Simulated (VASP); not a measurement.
# Ba2SrTeO6 (R-3) in VASP: single point with LDA

Aim: the single point of Ba2SrTeO6 with LDA.

Everything below comes from runs of VASP 6.6.1. Logs are shortened: lines on timing, memory, paths and dates and some standing lists are left out, and cuts for length are marked.

## (1) The structure

The structure is trigonal, space group R-3 (No. 148). Conventional cell: a = 6.189 Å, b = 6.189 Å, c = 14.900 Å, α = 90.00°, β = 90.00°, γ = 120.00°. Around Ba (site symmetry 3) lie 9 O at 2.79 to 3.14 Å. Sr (site symmetry -3) has 6 O at 2.44 Å as nearest neighbours. Te (site symmetry -3) has 6 O at 1.96 Å as nearest neighbours. O (site symmetry 1) has 1 Te at 1.96 Å as nearest neighbours.

The cell comes from a database or a generator and needn't be the stable form of this composition.

## (2) Single point, LDA

Input file INCAR:

```
SYSTEM = Ba2SrTeO6
ALGO     = Normal         ! electronic algorithm
EDIFF    = 1E-7           ! SCF threshold, eV
ENCUT    = 520            ! plane-wave cutoff, eV
GGA      = CA             ! functional
ISIF     = 2              ! what is computed and relaxed
ISMEAR   = 0              ! smearing method
LASPH    = .TRUE.         ! aspherical terms in the spheres
LCHARG   = .FALSE.        ! write CHGCAR
LREAL    = .FALSE.        ! projectors in reciprocal space
LUSENCCL = .FALSE.      
LWAVE    = .FALSE.        ! write WAVECAR
NBANDS   = 47             ! bands
NELM     = 100            ! most SCF steps
PREC     = Accurate       ! precision mode
SIGMA    = 0.01           ! smearing width, eV
```

Input file KPOINTS:

```
k-points
0
G
  2 2 2
  0 0 0
```

Input file POSCAR:

```
Ba2SrTeO6
1.0
    3.0944710173      1.7865936749      4.9666109846
   -3.0944710173      1.7865936749      4.9666109846
    0.0000000000     -3.5731873497      4.9666109846
Ba Sr Te O
2 1 1 6
Direct
    0.2520600000      0.2520600000      0.2520600000
    0.7479400000      0.7479400000      0.7479400000
    0.0000000000      0.0000000000      0.0000000000
    0.5000000000      0.5000000000      0.5000000000
    0.3284410000      0.7175060000      0.2263400000
    0.7175060000      0.2263400000      0.3284410000
    0.2263400000      0.3284410000      0.7175060000
    0.6715590000      0.2824940000      0.7736600000
    0.7736600000      0.6715590000      0.2824940000
    0.2824940000      0.7736600000      0.6715590000
```

Potentials or basis: VASP PAW LDA potentials, release 64 (Ba_sv, Sr_sv, Te, O).

Launch:

```
> cat potpaw_LDA.64/Ba_sv/POTCAR potpaw_LDA.64/Sr_sv/POTCAR potpaw_LDA.64/Te/POTCAR potpaw_LDA.64/O/POTCAR > POTCAR
> mpirun -np 1 vasp_std > vasp.out
```

OUTCAR:

```text
SYSTEM = Ba2SrTeO6
   EDIFF = 1E-7
   ENCUT = 520
   GGA = CA
   ISIF = 2
   ISMEAR = 0
   LASPH = .TRUE.
   LREAL = .FALSE.
   NELM = 100
   PREC = Accurate

 ion  position               nearest neighbor table
   1  0.252  0.252  0.252-   9 2.79  10 2.79   8 2.79   6 3.02   7 3.02   5 3.02   5 3.14   7 3.14
                             6 3.14   4 3.69   3 3.76   3 3.77   3 3.77   3 3.77   4 3.79   4 3.79
   2  0.748  0.748  0.748-   7 2.79   6 2.79   5 2.79  10 3.02   9 3.02   8 3.02   8 3.14   9 3.14
                            10 3.14   4 3.69   3 3.76   3 3.77   3 3.77   3 3.77   4 3.79   4 3.79
   3  0.000  0.000  0.000-   5 2.44   8 2.44   6 2.44  10 2.44   9 2.44   7 2.44   1 3.76   2 3.76
                             2 3.77   2 3.77   1 3.77   1 3.77   2 3.77   1 3.77   4 4.35   4 4.35
   4  0.500  0.500  0.500-   6 1.96  10 1.96   8 1.96   5 1.96   9 1.96   7 1.96   1 3.69   2 3.69
                             1 3.79   1 3.79   2 3.79   2 3.79   1 3.79   2 3.79   3 4.35   3 4.35
   5  0.328  0.718  0.226-   4 1.96   3 2.44   2 2.79   1 3.02   1 3.14
   6  0.718  0.226  0.328-   4 1.96   3 2.44   2 2.79   1 3.02   1 3.14
   7  0.226  0.328  0.718-   4 1.96   3 2.44   2 2.79   1 3.02   1 3.14
   8  0.672  0.282  0.774-   4 1.96   3 2.44   1 2.79   2 3.02   2 3.14
   9  0.774  0.672  0.282-   4 1.96   3 2.44   1 2.79   2 3.02   2 3.14
  10  0.282  0.774  0.672-   4 1.96   3 2.44   1 2.79   2 3.02   2 3.14

  LATTYP: Found a trigonal (rhomboedric) cell.
 ALAT       =     6.1184060431
 COS(alpha) =     0.4884050555

  Lattice vectors:

 A1 = (   3.0944710173,   1.7865936749,   4.9666109846)
 A2 = (  -3.0944710173,   1.7865936749,   4.9666109846)
 A3 = (   0.0000000000,  -3.5731873497,   4.9666109846)

Analysis of symmetry for initial positions (statically):
=====================================================================
 Subroutine PRICEL returns:
 Original cell was already a primitive cell.

 Routine SETGRP: Setting up the symmetry group for a
 trigonal (rhombohedral) supercell.

 Subroutine GETGRP returns: Found  6 space group operations
 (whereof  6 operations were pure point group operations)
 out of a pool of 12 trial point group operations.

The static configuration has the point symmetry S_6 .

Analysis of symmetry for dynamics (positions and initial velocities):
=====================================================================
 Subroutine PRICEL returns:
 Original cell was already a primitive cell.

 Routine SETGRP: Setting up the symmetry group for a
 trigonal (rhombohedral) supercell.

 Subroutine GETGRP returns: Found  6 space group operations
 (whereof  6 operations were pure point group operations)
 out of a pool of 12 trial point group operations.

The dynamic configuration has the point symmetry S_6 .

 Subroutine INISYM returns: Found  6 space group operations
 (whereof  6 operations are pure point group operations),
 and found     1 'primitive' translations

----------------------------------------------------------------------------------------

                                     Primitive cell

  volume of cell :     164.7493

  direct lattice vectors                    reciprocal lattice vectors
     3.094471017  1.786593675  4.966610985     0.161578505  0.093287393  0.067114846
    -3.094471017  1.786593675  4.966610985    -0.161578505  0.093287393  0.067114846
     0.000000000 -3.573187350  4.966610985     0.000000000 -0.186574786  0.067114846

  length of vectors
     6.118406043  6.118406043  6.118406043     0.198278979  0.198278979  0.198278979

  position of ions in fractional coordinates (direct lattice)
     0.252060000  0.252060000  0.252060000
     0.747940000  0.747940000  0.747940000
     0.000000000  0.000000000  0.000000000
     0.500000000  0.500000000  0.500000000
     0.328441000  0.717506000  0.226340000
     0.717506000  0.226340000  0.328441000
     0.226340000  0.328441000  0.717506000
     0.671559000  0.282494000  0.773660000
     0.773660000  0.671559000  0.282494000
     0.282494000  0.773660000  0.671559000

  ion indices of the primitive-cell ions
   primitive index   ion index
                 1           1
                 2           2
                 3           3
                 4           4
                 5           5
                 6           6
                 7           7
                 8           8
                 9           9
                10          10

----------------------------------------------------------------------------------------

 KPOINTS: k-points

Automatic generation of k-mesh.
 Grid dimensions read from file:
 generate k-points for:    2    2    2

 Generating k-lattice:

  Cartesian coordinates                     Fractional coordinates (reciprocal lattice)
     0.080789252  0.046643697  0.033557423     0.500000000  0.000000000 -0.000000000
    -0.080789252  0.046643697  0.033557423     0.000000000  0.500000000 -0.000000000
     0.000000000 -0.093287393  0.033557423     0.000000000  0.000000000  0.500000000

  Length of vectors
     0.099139490  0.099139490  0.099139490

  Shift w.r.t. Gamma in fractional coordinates (k-lattice)
     0.000000000  0.000000000  0.000000000

 Subroutine IBZKPT returns following result:
 ===========================================

 Found      4 irreducible k-points:

 Following reciprocal coordinates:
            Coordinates               Weight
  0.000000  0.000000  0.000000      1.000000
  0.500000  0.000000  0.000000      3.000000
  0.500000  0.500000  0.000000      3.000000
  0.500000  0.500000  0.500000      1.000000
   k-points           NKPTS =      4   k-points in BZ     NKDIM =      4   number of bands    NBANDS=     47
   number of dos      NEDOS =    301   number of ions     NIONS =     10
   total plane-waves  NPLWV = 110592
   dimension x,y,z NGX =    48 NGY =   48 NGZ =   48
   dimension x,y,z NGXF=    96 NGYF=   96 NGZF=   96
   ions per type =               2   1   1   6
   NGX,Y,Z   is equivalent  to a cutoff of  13.04, 13.04, 13.04 a.u.
   NGXF,Y,Z  is equivalent  to a cutoff of  26.08, 26.08, 26.08 a.u.
 SYSTEM =  Ba2SrTeO6
   PREC   = accura    normal or accurate (medium, high low for compatibility)
   ISTART =      0    job   : 0-new  1-cont  2-samecut
   ICHARG =      2    charge: 1-file 2-atom 10-const
   ISPIN  =      1    spin polarized calculation?
   LNONCOLLINEAR =      F non collinear calculations
   LSORBIT =      F    spin-orbit coupling
   LASPH  =      T    aspherical Exc in radial PAW
   ENCUT  =  520.0 eV  38.22 Ry    6.18 a.u.  11.38 11.38 11.38*2*pi/ulx,y,z
   NELM   =    100;   NELMIN=  2; NELMDL= -5     # of ELM steps
   EDIFF  = 0.1E-06   stopping-criterion for ELM
   LREAL  =      F    real-space projection
   EDIFFG = 0.1E-05   stopping-criterion for IOM
   NSW    =      0    number of steps for IOM
   IBRION =     -1    ionic relax: 0-MD 1-quasi-New 2-CG
   NFREE  =      0    steps in history (QN), initial steepest desc. (CG)
   ISIF   =      2    stress and relaxation
   ISYM   =      2    0-nonsym 1-usesym 2-fastsym
   POTIM  = 0.5000    time-step for ionic-motion
   TEBEG  =    0.0;   TEEND  =   0.0 temperature during run
   PSTRESS=    0.0 pullay stress
   NELECT =      72.0000    total number of electrons
   NUPDOWN=      -1.0000    fix difference up-down
   EMIN   =  10.00;   EMAX   =-10.00  energy-range for DOS
   EFERMI =   0.00;   METHOD = LEGACY
   ISMEAR =     0;   SIGMA  =   0.01  broadening in eV -4-tet -1-fermi 0-gaus
   EFERMI_NEDOS =   21; number of points for ismear=-14 and -15
   IALGO  =     38    algorithm
   IMIX   =      4    mixing-type and parameters
     AMIX     =   0.40;   BMIX     =  1.00
     AMIX_MAG =   1.60;   BMIX_MAG =  1.00
  volume/ion in A,a.u.               =      16.47       111.18
  Fermi-wavevector in a.u.,A,eV,Ry     =   1.242351  2.347704 20.999736  1.543437
  Thomas-Fermi vector in A             =   2.376710
   LORBIT       =      0    0 simple, 1 ext, 2 COOP (PROOUT), +10 PAW based schemes
   GGA     = CA    functional components
   LHFCALC =     F    Hartree Fock is set to
   AEXX    =    0.0000 exact exchange contribution
   IVDW    =     0    specifies the selected vdW correction
   LEPSILON=     F    determine dielectric tensor
   LRPA    =     F    only Hartree local field effects (RPA)
 non-spin polarized calculation
 Gauss-broadening in eV      SIGMA  =   0.01
  energy-cutoff  :      520.00
  volume of cell :      164.75
 maximum number of plane-waves:      4465
 NGX is ok and might be reduce to    48
   NGX = 23   NGY = 23   NGZ = 23

 number of electron      72.0000003 magnetization

 Free energy of the ion-electron system (eV)
  ---------------------------------------------------
  ext. energy  EPLUGINS =         0.00000000
  ---------------------------------------------------
  free energy    TOTEN  =       -68.53365363 eV

  energy without entropy =      -68.53365363  energy(sigma->0) =      -68.53365363

 E-fermi :   2.3675     XC(G=0): -10.5474

 val. band max:        2.2563431379   @ k =   0.5000   0.5000   0.0000
 cond. band min:       5.2365384611   @ k =   0.0000   0.0000   0.0000
 fundamental gap:      2.9801953231
 Fermi energy:         2.3674749492

 k-point     1 :       0.0000    0.0000    0.0000
  band No.  band energies     occupation
      1     -29.5735      2.00000
      2     -23.0613      2.00000
      3     -22.9742      2.00000
      4     -16.0171      2.00000
      5     -14.3036      2.00000
      6     -14.3036      2.00000
[... 39 lines left out ...]
     46       8.6025      0.00000
     47      10.8283      0.00000

 k-point     2 :       0.5000    0.0000    0.0000
  band No.  band energies     occupation
      1     -29.5730      2.00000
      2     -23.0174      2.00000
      3     -23.0121      2.00000
      4     -16.1676      2.00000
      5     -14.0887      2.00000
      6     -14.0429      2.00000
[... 39 lines left out ...]
     46       9.1682      0.00000
     47       9.6956      0.00000

 k-point     3 :       0.5000    0.5000    0.0000
  band No.  band energies     occupation
      1     -29.5728      2.00000
      2     -23.0283      2.00000
      3     -22.9984      2.00000
      4     -16.1122      2.00000
      5     -14.3931      2.00000
      6     -14.3527      2.00000
[... 39 lines left out ...]
     46       9.9507      0.00000
     47      10.0020      0.00000

 k-point     4 :       0.5000    0.5000    0.5000
  band No.  band energies     occupation
      1     -29.5730      2.00000
      2     -23.0182      2.00000
      3     -23.0103      2.00000
      4     -16.1519      2.00000
      5     -14.0576      2.00000
      6     -14.0405      2.00000
[... 39 lines left out ...]
     46       9.4422      0.00000
     47       9.6980      0.00000

------------------------ aborting loop because EDIFF is reached ----------------------------------------

  FORCE on cell =-STRESS in cart. coord.  units (eV):
  Direction    XX          YY          ZZ          XY          YZ          ZX
  --------------------------------------------------------------------------------------
  -------------------------------------------------------------------------------------
  Total       -7.5200030     -7.5200030     -7.3726161      0.0000000     -0.0000000      0.0000000
  in kB      -73.1315851    -73.1315851    -71.6982563      0.0000001     -0.0000000      0.0000000
  external PRESSURE =     -72.6538089 kB  Pullay stress =       0.0000000 kB

 VOLUME and BASIS-vectors are now :
 -----------------------------------------------------------------------------
  energy-cutoff  :      520.00
  volume of cell :      164.75
      direct lattice vectors                 reciprocal lattice vectors
     3.094471017  1.786593675  4.966610985     0.161578505  0.093287393  0.067114846
    -3.094471017  1.786593675  4.966610985    -0.161578505  0.093287393  0.067114846
     0.000000000 -3.573187350  4.966610985     0.000000000 -0.186574786  0.067114846

 POSITION                                       TOTAL-FORCE (eV/Angst)
 -----------------------------------------------------------------------------------
      0.00000      0.00000      3.75565         0.000000      0.000000      0.044000
      0.00000      0.00000     11.14418         0.000000     -0.000000     -0.044000
      0.00000      0.00000      0.00000         0.000000      0.000000     -0.000000
      0.00000      0.00000      7.44992         0.000000      0.000000     -0.000000
     -1.20395      1.05993      6.31895         0.204761     -0.114114      0.150031
      1.51990      0.51269      6.31895        -0.201206     -0.120271      0.150031
     -0.31595     -1.57262      6.31895        -0.003555      0.234385      0.150031
      1.20395     -1.05993      8.58088        -0.204761      0.114114     -0.150031
      0.31595      1.57262      8.58088         0.003555     -0.234385     -0.150031
     -1.51990     -0.51269      8.58088         0.201206      0.120271     -0.150031
 -----------------------------------------------------------------------------------
    total drift:                               -0.000000     -0.000000      0.000000

  FREE ENERGIE OF THE ION-ELECTRON SYSTEM (eV)
  ---------------------------------------------------
  free  energy   TOTEN  =       -68.5336536263 eV

  energy  without entropy=      -68.5336536263  energy(sigma->0) =      -68.53365363
```

Run time: 28 s. Hardware: 1 × NVIDIA H100 80GB with 1 thread of AMD EPYC 7R13 (Zen 3), shared host; peak memory 1.4 GiB.

What came out:

- Free energy: -68.5337 eV
- Pressure: -7.3 GPa
- Largest force: 0.278 eV/Å
- Band gap on the k mesh: 2.98 eV, indirect (least direct gap 3.10 eV)

Forces in eV/Å, atoms in the order of the input:
```
Ba   0.000  0.000  0.044
Ba   0.000  0.000 -0.044
Sr   0.000  0.000  0.000
Te   0.000  0.000  0.000
O    0.205 -0.114  0.150
O   -0.201 -0.120  0.150
O   -0.004  0.234  0.150
O   -0.205  0.114 -0.150
O    0.004 -0.234 -0.150
O    0.201  0.120 -0.150
```

Stress tensor (GPa, compression positive):
```
-7.31  0.00  0.00
 0.00 -7.31  0.00
 0.00  0.00 -7.17
```

Levels at points of the mesh, in eV from the valence-band top:
| k point | band 32 | band 33 | band 34 | band 35 | band 36 | band 37 | band 38 | band 39 | band 40 | band 41 |
| --- | --- | --- | --- | --- | --- | --- | --- | --- | --- | --- |
| (0.00, 0.00, 0.00) | -0.69 | -0.65 | -0.13 | -0.13 | -0.12 | 2.98 | 4.89 | 4.89 | 5.43 | 5.55 |
| (0.50, 0.00, 0.00) | -0.81 | -0.73 | -0.34 | -0.18 | -0.06 | 4.24 | 5.45 | 5.84 | 6.01 | 6.07 |
| (0.50, 0.50, 0.00) | -0.83 | -0.78 | -0.67 | -0.65 | 0.00 | 3.43 | 5.96 | 5.98 | 6.12 | 6.24 |
| (0.50, 0.50, 0.50) | -1.01 | -0.81 | -0.26 | -0.26 | -0.21 | 4.31 | 5.42 | 6.02 | 6.02 | 6.17 |

Caveat: the k mesh is coarse (spacing up to 0.62 Å⁻¹), so the values aren't converged; spin-orbit coupling is left out, which moves the levels of the heavy elements. A k mesh can miss the band edges.
